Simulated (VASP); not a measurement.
# A VASP study of PbS (Galena) (r2SCAN + rVV10): structure first, properties next

How well does r2SCAN + rVV10 reproduce what experiment finds for PbS (Galena)? The cell is relaxed first, and properties follow on it. The steps: full relaxation (r2SCAN + rVV10), single point with fields (r2SCAN + rVV10), bands along the symmetry lines (r2SCAN + rVV10), total and projected DOS (r2SCAN + rVV10), volume scan with r2SCAN + rVV10, fit for r2SCAN + rVV10 and vibrations at Γ (r2SCAN + rVV10). The start is a cell from a database of measured crystal structures.

Calculated with VASP 6.6.1; r2SCAN with rVV10; plane waves and PAW (Pb_d, S).

**Measured values to reproduce.**

“The high-pressure alpha/beta phase transition in lead sulphide (PbS): X-ray powder diffraction and quantum mechanical calculations” (2002, arxiv:cond-mat/0210013) reports for PbS, alpha, rock salt (B1), by angle-dispersive powder XRD in DAC, EOS fit (CVT-grown crystals, methanol/ethanol medium, NaCl pressure standard): bulk modulus (b0 from Birch-Murnaghan EOS fit) 51 ± 1.2 GPa [zero-pressure value from EOS fit to compression data].

The database entry behind the starting cell differs from later determinations by our own check (about 0.1 % short), so it need not match the best structure at ambient conditions.

## (1) The structure

Before any relaxation, the start is as follows. The structure is cubic, space group Fm-3m (No. 225). Conventional cell: a = 5.931 Å, b = 5.931 Å, c = 5.931 Å, α = 90.00°, β = 90.00°, γ = 90.00°. Pb has 6 S at 2.97 Å nearest. Nearest to S lie 6 Pb at 2.97 Å. Farther neighbours and most contacts between anions are not listed.

Structure file:

```
Pb S
1.0
     0.00000    2.96575    2.96575
     2.96575    0.00000    2.96575
     2.96575    2.96575    0.00000
Pb S
1 1
Direct
  0.00000 0.00000 0.00000
  0.50000 0.50000 0.50000
```

## (2) Full relaxation (r2SCAN + rVV10)

The start need not lie at this functional's minimum. ISIF = 3 frees volume, shape and positions, and EDIFFG sets the threshold on forces and stress at which the search stops. r2SCAN adds the kinetic-energy density, costs more than a GGA and is run with LASPH. LUSE_VDW switches on a nonlocal correlation term for dispersion.

File INCAR:

```
SYSTEM = PbS
PREC = Accurate
ENCUT = 400
EDIFF = 1E-06
NELM = 100
ISMEAR = 0
SIGMA = 0.05
LREAL = .FALSE.
ALGO = Normal
METAGGA = R2SCAN
LUSE_VDW = .TRUE.
IVDW_NL = 2
BPARAM = 11.95
CPARAM = 0.0093
LASPH = .TRUE.
NBANDS = 16
LORBIT = 11
LWAVE = .FALSE.
LCHARG = .FALSE.
KPAR = 2
IBRION = 2
NSW = 60
ISIF = 3
EDIFFG = -0.01
```

File POSCAR:

```
PbS
1.0
    0.0000000000      2.9657500000      2.9657500000
    2.9657500000      0.0000000000      2.9657500000
    2.9657500000      2.9657500000      0.0000000000
Pb S
1 1
Direct
    0.0000000000      0.0000000000      0.0000000000
    0.5000000000      0.5000000000      0.5000000000
```

File KPOINTS:

```
Automatic mesh
0
Gamma
7 7 7
0 0 0
```

The projector-augmented-wave data sets are Pb_d and S (PBE family, release 64).

The run is started by

```bash
> mpirun -np 2 vasp_std
```

The program printed:

```text
[banner, memory and clock lines left out]
running    2 mpi-ranks, on    1 nodes
 distrk:  each k-point on    1 cores,    2 groups
 distr:  one band on    1 cores,    1 groups

 POSCAR found type information on POSCAR PbS
 POSCAR found :  2 types and       2 ions
|                                                                             |
|               ----> ADVICE to this user running VASP <----                  |
|                                                                             |
|     You have switched on vdW-DFT.                                           |
|     This routine was written and supplied by Jiri Klimes. We recommend      |
|     that you carefully read and cite the following publications:            |
|       J. Klimes, D.R. Bowler, A. Michelides                                 |
|          J. Phys.: Cond Matt. 22 022201 (2010)                              |
|       J. Klimes, D.R. Bowler, A. Michelides                                 |
|          Phys. Rev. B. 83, 195131 (2011)                                    |
|     and references therein.                                                 |
|                                                                             |

|                                                                             |
|               ----> ADVICE to this user running VASP <----                  |
|                                                                             |
|     You enforced a specific xc type in the INCAR file but a different       |
|     [... a line on the potential file left out ...]
|     I HOPE YOU KNOW WHAT YOU ARE DOING!                                     |
|                                                                             |

 LDA part: xc-table for (None), standard interpolation
 POSCAR, INCAR and KPOINTS ok, starting setup
 FFT: planning ... GRIDC
 FFT: planning ... GRID_SOFT
 FFT: planning ... GRID
 WAVECAR not read
 entering main loop
       N       E                     dE             d eps       ncg     rms          rms(c)
Total rVV10 correction in eV:      0.4741986    21.8498792
Total rVV10 correction in eV:      0.4741986    21.8498792
DAV:   1     0.920376677307E+02    0.92038E+02   -0.85671E+03   640   0.109E+03
DAV:   2    -0.597921672796E+02   -0.15183E+03   -0.14680E+03   720   0.308E+02
DAV:   3    -0.699752697153E+02   -0.10183E+02   -0.10157E+02   824   0.859E+01
DAV:   4    -0.701756332270E+02   -0.20036E+00   -0.20032E+00   808   0.147E+01
DAV:   5    -0.701848190132E+02   -0.91858E-02   -0.91856E-02   976   0.269E+00    0.469E+00
Total rVV10 correction in eV:      0.4847934    21.8498785
Total rVV10 correction in eV:      0.4847934    21.8498785
DAV:   6    -0.651011599442E+02    0.50837E+01   -0.22518E+00   792   0.266E+01    0.376E+00
Total rVV10 correction in eV:      0.4932466    21.8498784
Total rVV10 correction in eV:      0.4932466    21.8498784
DAV:   7    -0.650918956610E+02    0.92643E-02   -0.28067E-01   800   0.448E+00    0.237E+00
Total rVV10 correction in eV:      0.4966176    21.8498784
Total rVV10 correction in eV:      0.4966176    21.8498784
DAV:   8    -0.651036410637E+02   -0.11745E-01   -0.17523E-02   872   0.185E+00    0.870E-01
Total rVV10 correction in eV:      0.5000621    21.8498784
Total rVV10 correction in eV:      0.5000621    21.8498784
DAV:   9    -0.651067274065E+02   -0.30863E-02   -0.58734E-03   680   0.864E-01    0.214E-01
Total rVV10 correction in eV:      0.4996176    21.8498784
Total rVV10 correction in eV:      0.4996176    21.8498784
DAV:  10    -0.651067040543E+02    0.23352E-04   -0.81957E-04   912   0.482E-01    0.860E-02
Total rVV10 correction in eV:      0.5001294    21.8498784
Total rVV10 correction in eV:      0.5001294    21.8498784
DAV:  11    -0.651068351523E+02   -0.13110E-03   -0.22904E-04   752   0.119E-01    0.447E-02
Total rVV10 correction in eV:      0.5003124    21.8498784
Total rVV10 correction in eV:      0.5003124    21.8498784
DAV:  12    -0.651068106017E+02    0.24551E-04   -0.11254E-04   824   0.172E-01    0.181E-02
Total rVV10 correction in eV:      0.5003382    21.8498784
Total rVV10 correction in eV:      0.5003382    21.8498784
DAV:  13    -0.651068122149E+02   -0.16132E-05   -0.47986E-06   816   0.176E-02    0.484E-03
Total rVV10 correction in eV:      0.5003091    21.8498784
Total rVV10 correction in eV:      0.5003091    21.8498784
DAV:  14    -0.651068110252E+02    0.11897E-05   -0.31193E-06   688   0.268E-02    0.110E-03
Total rVV10 correction in eV:      0.5003086    21.8498784
Total rVV10 correction in eV:      0.5003086    21.8498784
DAV:  15    -0.651068109919E+02    0.33343E-07   -0.10261E-07   464   0.305E-03
Total rVV10 correction in eV:      0.5003104    21.8498784
Total rVV10 correction in eV:      0.5003104    21.8498784
Total rVV10 correction in eV:      0.5003098    21.8498784
Total rVV10 correction in eV:      0.5003098    21.8498784
   1 F= -.65106811E+02 E0= -.65106811E+02  d E =-.651068E+02
 curvature:   0.00 expect dE= 0.000E+00 dE for cont linesearch  0.000E+00
 trial: gam= 0.00000 g(F)=  0.926E-62 g(S)=  0.118E-02 ort = 0.000E+00 (trialstep = 0.100E+01)
 search vector abs. value=  0.118E-02
 bond charge predicted
       N       E                     dE             d eps       ncg     rms          rms(c)
Total rVV10 correction in eV:      0.5000723    21.8498784
Total rVV10 correction in eV:      0.5000723    21.8498784
DAV:   1    -0.651216889278E+02   -0.14878E-01   -0.47408E-01   800   0.118E+01    0.713E-01
Total rVV10 correction in eV:      0.5017841    21.8498783
Total rVV10 correction in eV:      0.5017841    21.8498783
DAV:   2    -0.651090349965E+02    0.12654E-01   -0.27133E-02   832   0.275E+00    0.260E-01
Total rVV10 correction in eV:      0.5026556    21.8498783
Total rVV10 correction in eV:      0.5026556    21.8498783
DAV:   3    -0.651070879419E+02    0.19471E-02   -0.80410E-03   848   0.154E+00    0.592E-02
Total rVV10 correction in eV:      0.5027346    21.8498783
Total rVV10 correction in eV:      0.5027346    21.8498783
DAV:   4    -0.651071139780E+02   -0.26036E-04   -0.20162E-04   808   0.124E-01    0.450E-02
Total rVV10 correction in eV:      0.5028545    21.8498783
Total rVV10 correction in eV:      0.5028545    21.8498783
DAV:   5    -0.651071196409E+02   -0.56629E-05   -0.31200E-05   800   0.564E-02    0.139E-02
Total rVV10 correction in eV:      0.5028897    21.8498783
Total rVV10 correction in eV:      0.5028897    21.8498783
DAV:   6    -0.651071190468E+02    0.59402E-06   -0.45318E-06   832   0.158E-02
Total rVV10 correction in eV:      0.5029123    21.8498783
Total rVV10 correction in eV:      0.5029123    21.8498783
Total rVV10 correction in eV:      0.5029018    21.8498783
Total rVV10 correction in eV:      0.5029018    21.8498783
   2 F= -.65107119E+02 E0= -.65107119E+02  d E =-.308055E-03
 trial-energy change:   -0.000308  1 .order   -0.000342   -0.001177    0.000493
 step:   0.6783(harm=  0.7047)  dis= 0.00000  next Energy=   -65.107199 (dE=-0.388E-03)
 bond charge predicted
       N       E                     dE             d eps       ncg     rms          rms(c)
Total rVV10 correction in eV:      0.5029786    21.8498783
Total rVV10 correction in eV:      0.5029786    21.8498783
DAV:   1    -0.651087205061E+02   -0.16009E-02   -0.48768E-02   808   0.373E+00    0.231E-01
Total rVV10 correction in eV:      0.5024272    21.8498784
Total rVV10 correction in eV:      0.5024272    21.8498784
DAV:   2    -0.651073932143E+02    0.13273E-02   -0.28095E-03   824   0.897E-01    0.838E-02
Total rVV10 correction in eV:      0.5021501    21.8498784
Total rVV10 correction in eV:      0.5021501    21.8498784
DAV:   3    -0.651071959256E+02    0.19729E-03   -0.83010E-04   840   0.497E-01    0.196E-02
Total rVV10 correction in eV:      0.5021265    21.8498784
Total rVV10 correction in eV:      0.5021265    21.8498784
DAV:   4    -0.651072022409E+02   -0.63153E-05   -0.20835E-05   808   0.397E-02    0.147E-02
Total rVV10 correction in eV:      0.5020892    21.8498784
Total rVV10 correction in eV:      0.5020892    21.8498784
DAV:   5    -0.651072062015E+02   -0.39606E-05   -0.34097E-06   768   0.186E-02    0.423E-03
Total rVV10 correction in eV:      0.5020795    21.8498784
Total rVV10 correction in eV:      0.5020795    21.8498784
DAV:   6    -0.651072068231E+02   -0.62154E-06   -0.38624E-07   432   0.513E-03
Total rVV10 correction in eV:      0.5020726    21.8498784
Total rVV10 correction in eV:      0.5020726    21.8498784
Total rVV10 correction in eV:      0.5020769    21.8498784
Total rVV10 correction in eV:      0.5020769    21.8498784
   3 F= -.65107207E+02 E0= -.65107207E+02  d E =-.395831E-03
 curvature:  -0.35 expect dE=-0.347E-07 dE for cont linesearch -0.347E-07
 trial: gam=-0.00910 g(F)=  0.121E-60 g(S)=  0.992E-07 ort = 0.108E-04 (trialstep = 0.936E+00)
 search vector abs. value=  0.108E-09
 reached required accuracy - stopping structural energy minimisation
```

Elapsed: 2.5 min, on 2 MPI ranks of AMD EPYC 7R43, shared host; peak memory 0.46 GiB.

Lines that name or quote the potential files are left out of all logs, and their timing lines are given in words.

Parts of OUTCAR (step 2):

```text
ion  position               nearest neighbor table
   1  0.000  0.000  0.000-   2 2.97   2 2.97   2 2.97   2 2.97   2 2.97   2 2.97
   2  0.500  0.500  0.500-   1 2.97   1 2.97   1 2.97   1 2.97   1 2.97   1 2.97

  LATTYP: Found a face centered cubic cell.
 ALAT       =     5.9315000000

 Subroutine GETGRP returns: Found 48 space group operations
 (whereof 48 operations were pure point group operations)

The static configuration has the point symmetry O_h .

 Found     20 irreducible k-points:

   k-points           NKPTS =     20   k-points in BZ     NKDIM =     20   number of bands    NBANDS=     16

   dimension x,y,z NGX =    28 NGY =   28 NGZ =   28
   dimension x,y,z NGXF=    56 NGYF=   56 NGZF=   56

   ENCUT  =  400.0 eV  29.40 Ry    5.42 a.u.   6.84  6.84  6.84*2*pi/ulx,y,z

   NELECT =      20.0000    total number of electrons

 k-points in reciprocal lattice and weights: Automatic mesh
   0.00000000  0.00000000  0.00000000       0.003
   0.14285714  0.00000000  0.00000000       0.023
   0.28571429  0.00000000  0.00000000       0.023
   0.42857143  0.00000000  0.00000000       0.023
   0.14285714  0.14285714  0.00000000       0.017
   0.28571429  0.14285714  0.00000000       0.070
   0.42857143  0.14285714  0.00000000       0.070
  -0.42857143  0.14285714  0.00000000       0.070
  -0.28571429  0.14285714  0.00000000       0.070
[...]
-0.42857143  0.42857143  0.14285714       0.070
  -0.28571429  0.42857143  0.14285714       0.070

 average (electrostatic) potential at core
       1 -97.7543       2 -88.4798

 E-fermi :   5.6476

 k-point     1 :       0.0000    0.0000    0.0000
  band No.  band energies     occupation
    ...
      6      -8.5610      2.00000
      7      -0.5059      2.00000
      8       3.3010      2.00000
      9       3.3010      2.00000
     10       3.3010      2.00000
     11      11.1366      0.00000
     12      11.1366      0.00000
     13      11.1366      0.00000
     14      12.7149      0.00000
     15      12.7149      0.00000
    ...

 k-point     2 :       0.1429    0.0000    0.0000
  band No.  band energies     occupation
    ...
      6      -8.3859      2.00000
      7      -1.1333      2.00000
      8       3.3575      2.00000
      9       3.3575      2.00000
     10       3.7825      2.00000
     11       9.6240      0.00000
     12      10.1465      0.00000
     13      10.1466      0.00000
     14      12.6180      0.00000
     15      13.1956      0.00000
    ...

 k-point     3 :       0.2857    0.0000    0.0000
  band No.  band energies     occupation
    ...
      6      -7.9177      2.00000
      7      -2.3473      2.00000
      8       3.5106      2.00000
      9       3.5106      2.00000
     10       4.6247      2.00000
     11       7.7850      0.00000
     12       8.7621      0.00000
     13       8.7621      0.00000
     14      12.9899      0.00000
     15      14.3096      0.00000
    ...

  Total        0.0011709      0.0011709      0.0011709      0.0000000      0.0000000      0.0000000
  in kB        0.0357329      0.0357329      0.0357329      0.0000000      0.0000000      0.0000000
  external PRESSURE =       0.0357329 kB  Pullay stress =       0.0000000 kB

  energy-cutoff  :      400.00
  volume of cell :       52.50
      direct lattice vectors                 reciprocal lattice vectors
     0.000000000  2.971936985  2.971936985    -0.168240445  0.168240445  0.168240445
     2.971936985  0.000000000  2.971936985     0.168240445 -0.168240445  0.168240445
     2.971936985  2.971936985 -0.000000000     0.168240445  0.168240445 -0.168240445

 POSITION                                       TOTAL-FORCE (eV/Angst)
 -----------------------------------------------------------------------------------
      0.00000      0.00000      0.00000         0.000000      0.000000      0.000000
      2.97194      2.97194      2.97194        -0.000000     -0.000000     -0.000000
 -----------------------------------------------------------------------------------
    total drift:                                0.000000      0.000000      0.000000

  FREE ENERGIE OF THE ION-ELECTRON SYSTEM (eV)
  ---------------------------------------------------
  free  energy   TOTEN  =       -65.1072068231 eV

  energy  without entropy=      -65.1072068231  energy(sigma->0) =      -65.10720682

 reached required accuracy - stopping structural energy minimisation

 total charge
# of ion       s       p       d       tot
------------------------------------------
    1        1.484   0.486   9.839  11.809
    2        1.337   2.360   0.000   3.696
--------------------------------------------------
tot          2.820   2.846   9.839  15.505

[... 3 further parts left out ...]
```

The gap is read on the k-mesh alone, so it is an upper bound where the band edges lie off the mesh. The PAW data sets were made with PBE, which is usual practice but a small mismatch for other functionals. The run keeps the 48 symmetry operations of its start, so it cannot find a distortion of lower symmetry.

Relaxation path:

| step | energy less that of the first step (eV) | largest force (eV/Å) | pressure (GPa) | volume (Å³) |
| --- | --- | --- | --- | --- |
| 1 | 0.0000 | 0.0000 | 0.39 | 52.17 |
| 2 | -0.0003 | 0.0000 | -0.16 | 52.65 |
| 3 | -0.0004 | 0.0000 | 0.00 | 52.50 |

```
conventional cell, symmetrised  before  after  change
                         a (Å)   5.931  5.944  +0.2 %
                         b (Å)   5.931  5.944  +0.2 %
                         c (Å)   5.931  5.944  +0.2 %
              volume (Å³/atom)   26.09  26.25  +0.6 %
```

Final coordinates:

```
Pb S
1.0
     0.00000    2.97194    2.97194
     2.97194    0.00000    2.97194
     2.97194    2.97194    0.00000
Pb S
1 1
Direct
  0.00000 0.00000 0.00000
  0.50000 0.50000 0.50000
```

This step gave:

| Property | Result |
| --- | --- |
| electrons | 20 |
| bands | 16 |
| irreducible k-points | 20 |
| symmetry operations | 48 |
| free energy (TOTEN) | -65.1072 eV |
| Fermi energy | 5.648 eV |
| pressure | 0.003573 GPa |
| metallic | no |
| valence top at k | 0.4286, 0, 0 |
| conduction bottom at k | 0.4286, 0, 0 |
| least direct gap at k | 0.4286, 0, 0 |
| SCF cycles over all ionic steps | 27 |
| gap on the k-mesh | 1.117 eV |
| least direct gap on the k-mesh | 1.117 eV |

It ends with forces that vanish by symmetry and a pressure of 0.00 GPa. The volume lies +0.6 % from that of the database's start.

(Continued in part 2 of 6.)

[Lines on the potential files, build, host, timing and source positions are cut from VASP's logs without a mark.]

[Logs are printed without paths, hosts, clocks, repeated set-up lines and the standing remarks that a program may print on its own settings, such as how far it seeks lower states.]

[Hosts, paths, dates, database ids (printed as entryN), source tags and the programs' standing remarks are cut or masked in the printed files.]

[A measured line is paired with the nearest computed mode of its activity, which favours agreement.]

[In band tables of VASP the shares of atoms and orbitals are scaled to a sum of 1 inside the atoms' spheres.]
